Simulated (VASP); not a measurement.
## ZrB2: Zr into a neighbouring Zr vacancy

How hard is this move in ZrB2: Zr into a neighbouring Zr vacancy? Both ends are relaxed first, then a band of images between them. The start is a cell from a database of measured crystal structures.

Program: VASP 6.6.1. Level of theory: PBE; plane waves and PAW (Zr_sv, B). Results are calculated unless marked as measured.

Report form: the programs' logs are mostly left out.

### 1. The host crystal

It takes space group P6/mmm (No. 191, hexagonal). The conventional cell has a = 3.170 Å, b = 3.170 Å, c = 3.533 Å, α = 90.00°, β = 90.00°, γ = 120.00°. Nearest to Zr lie 12 B at 2.54 Å. Nearest to B lie 3 B at 1.83 Å and 6 Zr at 2.54 Å. Farther neighbours are not listed.

Coordinates:

```cif
data_structure
_symmetry_space_group_name_H-M 'P6/mmm'
_symmetry_Int_Tables_number 191
_cell_length_a 3.1700
_cell_length_b 3.1700
_cell_length_c 3.5330
_cell_angle_alpha 90.000
_cell_angle_beta 90.000
_cell_angle_gamma 120.000
_cell_volume 30.75
loop_
_atom_site_label
_atom_site_type_symbol
_atom_site_symmetry_multiplicity
_atom_site_Wyckoff_symbol
_atom_site_fract_x
_atom_site_fract_y
_atom_site_fract_z
_atom_site_occupancy
Zr1 Zr 1 a 0.00000 0.00000 0.00000 1
B1 B 2 d 0.66667 0.33333 0.50000 1
```

### 2. Relax the host

First cell and atoms are relaxed at a raised cutoff, so that later runs start from this functional's own cell.

File INCAR:

```
SYSTEM = ZrB2
PREC = Accurate
ENCUT = 420
EDIFF = 1E-06
NELM = 120
ISMEAR = 0
SIGMA = 0.1
LREAL = .FALSE.
ALGO = Normal
GGA = PE
NBANDS = 15
LASPH = .TRUE.
LORBIT = 11
LWAVE = .FALSE.
LCHARG = .FALSE.
KPAR = 5
IBRION = 2
NSW = 40
ISIF = 3
EDIFFG = -0.02
POTIM = 0.4
```

File POSCAR:

```
ZrB2
1.0
    3.1700000000      0.0000000000      0.0000000000
   -1.5850000000      2.7453005300      0.0000000000
    0.0000000000      0.0000000000      3.5330000000
Zr B
1 2
Direct
    0.0000000000      0.0000000000      0.0000000000
    0.6666666667      0.3333333333      0.5000000000
    0.3333333333      0.6666666667      0.5000000000
```

File KPOINTS:

```
Automatic mesh
0
Gamma
7 7 5
0 0 0
```

Potentials, in the order of the species: Zr_sv and B (PBE family, release 64).

On the command line:

```console
> mpirun -np 5 vasp_std
```

Elapsed: 3.8 s, on 5 MPI ranks of Intel Xeon 6975P-C (Granite Rapids), shared host; peak memory 0.66 GiB; 16 s of CPU time.

The k-mesh is coarse for a metal. The run keeps the 24 symmetry operations of its start, so it cannot find a distortion of lower symmetry.

Relaxation path:

```
step  energy less that of the first step (eV)  largest force (eV/Å)  pressure (GPa)  volume (Å³)
   1                                   0.0000                0.0000            1.11        30.75
   2                                  -0.0002                0.0000           -0.85        31.00
   3                                  -0.0005                0.0000            0.00        30.89
```

```
conventional cell, symmetrised  before  after  change
                         a (Å)   3.170  3.175  +0.1 %
                         b (Å)   3.170  3.175  +0.1 %
                         c (Å)   3.533  3.539  +0.2 %
              volume (Å³/atom)   10.25  10.30  +0.5 %
```

Final coordinates:

```cif
data_structure
_symmetry_space_group_name_H-M 'P 1'
_symmetry_Int_Tables_number 1
_cell_length_a 3.1746
_cell_length_b 3.1746
_cell_length_c 3.5390
_cell_angle_alpha 90.000
_cell_angle_beta 90.000
_cell_angle_gamma 120.000
_cell_volume 30.89
loop_
_atom_site_label
_atom_site_type_symbol
_atom_site_fract_x
_atom_site_fract_y
_atom_site_fract_z
_atom_site_occupancy
Zr1 Zr 0.00000 0.00000 0.00000 1
B2 B 0.66667 0.33333 0.50000 1
B3 B 0.33333 0.66667 0.50000 1
```

This step gave:

```yaml
electronic_cycles: 27
electrons: 18
free_energy_toten: -24.95 eV
energy_at_zero_smearing: -24.94 eV
fermi_energy: 10.17 eV
labelled_metallic_from_the_levels_on_this_mesh: yes
```

The run ended after 3 ionic steps, 0.000 eV below its first step, once forces and stress met EDIFFG = -0.02.

### 3. Relax the start

System of this step: Zr11B24. The cell holds 35 atoms: 11 Zr and 24 B. Cell: a = 6.539 Å, b = 6.539 Å, c = 14.263 Å, α = 113.8°, β = 113.8°, γ = 114.5°. It derives from ZrB2. Nearest the centre at fractional (0.250, 0.250, 0.000): Zr1 at 1.78 Å, B21 at 1.83 Å, B33 at 1.84 Å, B23 at 1.84 Å, B34 at 1.85 Å, B24 at 1.86 Å, B12 at 1.87 Å, Zr11 at 3.60 Å.

A path needs two true minima; the start is relaxed with symmetry off.

File INCAR:

```
SYSTEM = Zr11B24
PREC = Normal
ENCUT = 320
EDIFF = 1E-05
NELM = 120
ISMEAR = 1
SIGMA = 0.15
LREAL = Auto
ALGO = Fast
GGA = PE
NBANDS = 130
LASPH = .TRUE.
LORBIT = 11
LWAVE = .FALSE.
LCHARG = .FALSE.
KPAR = 5
IBRION = 2
NSW = 60
ISIF = 2
EDIFFG = -0.05
POTIM = 0.4
MAXMIX = 40
ISYM = 0
```

File POSCAR:

```
Zr11B24
1.0
   -4.7618462173      2.7492531954      3.5390146690
    4.7618462173     -2.7492531954      3.5390146690
    4.7618462175      8.2477595862    -10.6170440070
Zr B
11 24
Direct
    0.5039222119      0.5035165585      0.0018571248
    0.5045543936     -0.0011971508      0.1669448835
    0.0031438830      0.5003955942      0.1671597243
    0.0016481986      0.0025230366      0.3336938671
    0.4980451411      0.4960215626      0.3322637666
    0.4993181042      0.0011322514      0.5007010379
   -0.0009124916      0.4970922157      0.4987112367
    0.0075516106      0.0043299684      0.6687307625
    0.4926351511      0.4875303868      0.6603844086
    0.5013911693     -0.0003272941      0.8332785752
   -0.0051117881      0.5035818912      0.8335346862
    0.4208925346      0.5928178680      0.1699877463
    0.9111452341      0.0791900751      0.1631296391
    0.9102717998      0.5795140205      0.3312156441
    0.4129525970      0.0811105201      0.3315394897
    0.4153655056      0.5822682278      0.5001649782
    0.9208147575      0.0877310100      0.5022441868
    0.9179110516      0.5806696231      0.6671381526
    0.4153521591      0.0867374496      0.6656405630
    0.4112375595      0.5801120948      0.8310411971
    0.9148835894      0.0812245614      0.8338862604
    0.9160737569      0.5788891761     -0.0007997765
    0.4147704178      0.0807976166      0.0016286036
    0.5869470995      0.4188545294      0.1691610132
    0.0867856585      0.9161968069      0.1671833885
    0.0778905698      0.4146738049      0.3336461867
    0.5839024898      0.9177001018      0.3324070037
    0.5740242548      0.4109335249      0.4972373311
    0.0839967770      0.9188778078      0.5021642620
    0.0862775855      0.4187972612      0.6674759192
    0.5839983105      0.9196253765      0.6680531965
    0.5808133252      0.4114112233      0.8349815933
    0.0794258358      0.9122623829      0.8332477599
    0.0834013584      0.4189675365     -0.0008350104
    0.5892112985      0.9209320392      0.0010850994
```

File KPOINTS:

```
Automatic mesh
0
Gamma
4 4 4
0 0 0
```

On the command line:

```console
> mpirun -np 5 vasp_std
```

Run time: 10 min. Hardware: 5 MPI ranks; peak memory 3.1 GiB; 40 min of CPU time.

Relaxation path:

```
step  energy less that of the first step (eV)  largest force (eV/Å)
   1                                   0.0000                1.5969
   2                                  -0.2730                0.4420
   3                                  -0.2912                0.3134
   4                                  -0.3145                0.1276
   5                                  -0.3187                0.1110
   6                                  -0.3222                0.0457
```

The atoms that moved most (Å):

```
atom      dx      dy      dz  length
 Zr9   0.069   0.063  -0.001   0.094
 B12  -0.052  -0.030  -0.005   0.060
 Zr2   0.044  -0.037  -0.010   0.058
 B24  -0.014  -0.044   0.011   0.048
 B20   0.008   0.045  -0.006   0.046
 B19  -0.009   0.030  -0.033   0.045
 B25   0.005  -0.036  -0.014   0.039
 B23   0.000  -0.018   0.034   0.039
```

Final coordinates:

```
Zr B
1.0
    -4.76185    2.74925    3.53901
     4.76185   -2.74925    3.53901
     4.76185    8.24776  -10.61704
Zr B
11 24
Direct
  0.49961 0.49950 0.00000
  0.49641 0.00093 0.16585
  0.00070 0.49615 0.16585
  0.99851 0.99856 0.33246
  0.49522 0.49527 0.33038
  0.49945 0.99976 0.50006
  0.99973 0.49968 0.50004
  0.00042 0.00059 0.66753
  0.50387 0.50394 0.66973
  0.50280 0.99843 0.83417
  0.99854 0.50271 0.83407
  0.41484 0.58124 0.16455
  0.91221 0.07812 0.16403
  0.91562 0.58273 0.33208
  0.41306 0.08003 0.33209
  0.41593 0.58271 0.49987
  0.91628 0.08304 0.50003
  0.91928 0.58651 0.66793
  0.41607 0.08331 0.66786
  0.41858 0.58463 0.83559
  0.92097 0.08735 0.83585
  0.91459 0.58175 0.99988
  0.41632 0.08397 0.99999
  0.58043 0.41424 0.16441
  0.07825 0.91176 0.16415
  0.07984 0.41274 0.33202
  0.58298 0.91606 0.33217
  0.58285 0.41646 0.50002
  0.08281 0.91640 0.50008
  0.08316 0.41625 0.66782
  0.58620 0.91941 0.66789
  0.58441 0.41784 0.83540
  0.08678 0.92064 0.83582
  0.08481 0.41716 0.00017
  0.58297 0.91502 0.00004
```

This step gave:

```
electronic cycles       : 70
electrons               : 204
free energy (TOTEN)     : -285.3477 eV
energy at zero smearing : -285.3499 eV
Fermi energy            : 9.191 eV
```

The run ended after 6 ionic steps, 0.322 eV below its first step, once the forces on the free atoms met EDIFFG = -0.05.

### 4. Relax the end

The end state is relaxed in the same way, so that both ends share their errors.

INCAR is that of step 3.

File POSCAR:

```
Zr11B24
1.0
   -4.7618462173      2.7492531954      3.5390146690
    4.7618462173     -2.7492531954      3.5390146690
    4.7618462175      8.2477595862    -10.6170440070
Zr B
11 24
Direct
   -0.0074642328     -0.0046653370     -0.0011905718
    0.4976495509      0.0033751832      0.1683053383
    0.0017116215      0.5025141520      0.1664700234
   -0.0019691367     -0.0018872677      0.3333939644
    0.4981210307      0.5014804567      0.3319461176
    0.4874854922     -0.0049411362      0.4988272446
    0.0064393412      0.5037487333      0.5052815305
   -0.0002332940     -0.0052441776      0.6664245635
    0.5002370236      0.4992761365      0.6655022206
    0.5005119372     -0.0012701597      0.8334131394
   -0.0038488128      0.4940721008      0.8318647575
    0.4094906385      0.5782217759      0.1646295593
    0.9163209090      0.0876737867      0.1680997706
    0.9144901020      0.5835335307      0.3331050507
    0.4144181511      0.0819104299      0.3342933678
    0.4115349428      0.5819004807      0.4998012108
    0.9198442892      0.0843847000      0.4983442142
    0.9112081857      0.5738807427      0.6657234650
    0.4192699793      0.0842956905      0.6683010410
    0.4194871342      0.5837502649      0.8330935461
    0.9244322802      0.0896022038      0.8376174726
    0.9160035809      0.5810332482     -0.0008511535
    0.4170490109      0.0841128154      0.0000595648
    0.5847269762      0.4112882409      0.1664210786
    0.0893753545      0.9178533299      0.1665946975
    0.0812854026      0.4158786971      0.3341441158
    0.5833159008      0.9240938774      0.3379494210
    0.5792565888      0.4099758455      0.4993395572
    0.0851285345      0.9198279623      0.4993421618
    0.0735892722      0.4148843789      0.6627459926
    0.5878444843      0.9140646607      0.6669863766
    0.5846255956      0.4216235438      0.8319720496
    0.0805138302      0.9221469460      0.8335179632
    0.0796713600      0.4109266307     -0.0007498423
    0.5789714591      0.9199489963      0.0001979037
```

KPOINTS is that of step 3.

On the command line:

```console
> mpirun -np 5 vasp_std
```

It took 8.9 min on 5 MPI ranks; peak memory 3.1 GiB.

Step by step:

```
step  energy less that of the first step (eV)  largest force (eV/Å)
   1                                   0.0000                1.2358
   2                                  -0.3570                0.3735
   3                                  -0.3805                0.2888
   4                                  -0.4101                0.1426
   5                                  -0.4166                0.1154
   6                                  -0.4200                0.0375
```

The atoms that moved most (Å):

```
atom      dx      dy      dz  length
 B27  -0.062  -0.030   0.004   0.068
 B30  -0.012   0.063   0.003   0.064
 Zr6  -0.028   0.029   0.043   0.059
 Zr2  -0.056   0.006   0.007   0.057
 Zr7  -0.010  -0.052   0.012   0.055
 B33  -0.026   0.039  -0.020   0.051
 B24   0.030  -0.040  -0.003   0.050
 B32   0.002   0.039  -0.030   0.049
```

The relaxed structure:

```xyz
35
Lattice="-4.7618 2.7493 3.5390 4.7618 -2.7493 3.5390 4.7618 8.2478 -10.6170" Properties=species:S:1:pos:R:3 pbc="T T T"
Zr    0.0035   -0.0019   -0.0053
Zr   -1.6083    2.7528   -0.0067
Zr    3.1974   -0.0220   -0.0069
Zr    1.5774    2.7233   -3.5468
Zr    1.5871    2.7402   -0.0081
Zr    0.0026    5.4973   -3.5456
Zr    4.7644    2.7478   -3.5466
Zr    3.1901    5.5221   -7.0832
Zr    3.1820    5.5055   -3.5451
Zr    1.6150    8.2401   -7.0822
Zr    6.3333    5.5178   -7.0821
B     1.5805    0.8970    1.7537
B    -3.1827    3.6443    1.7723
B     0.0005    3.6522    1.7514
B    -0.0002    3.6518   -1.7678
B     3.1780    3.6649   -1.7772
B    -1.5843    6.4132   -1.7756
B     1.5968    6.4228   -1.7871
B     1.5955    6.4228   -5.3023
B     4.7733    6.4330   -5.3030
B     0.0111    9.1857   -5.3192
B    -1.5811    0.9128    5.3122
B    -1.5789    0.9126    1.7571
B    -0.0030    1.8098    1.7552
B     4.7576   -0.9389    1.7717
B     3.1711    1.8211   -1.7673
B     3.1704    1.8208    1.7509
B     1.5912    4.5804   -1.7786
B     6.3521    1.8306   -1.7746
B     4.7691    4.5907   -5.3044
B     4.7680    4.5927   -1.7859
B     3.1872    7.3489   -5.3024
B     7.9508    4.5996   -5.3209
B     1.5863   -0.9140    1.7569
B     1.5868   -0.9162    5.3105
```

This step gave:

```
electronic cycles       : 69
free energy (TOTEN)     : -285.3480 eV
energy at zero smearing : -285.3501 eV
Fermi energy            : 9.192 eV
```

The run ended after 6 ionic steps, 0.420 eV below its first step, once the forces on the free atoms met EDIFFG = -0.05.

[end of part 1 of 2]

[Lines on the potential files, build, host, timing and source positions are cut from VASP's logs without a mark.]

[Logs are printed without paths, hosts, clocks, repeated set-up lines and the standing remarks that a program may print on its own settings, such as how far it seeks lower states.]

[Hosts, paths, dates, database ids (printed as entryN), source tags and the programs' standing remarks are cut or masked in the printed files.]

[Runs that stopped without an error message from VASP are left out.]
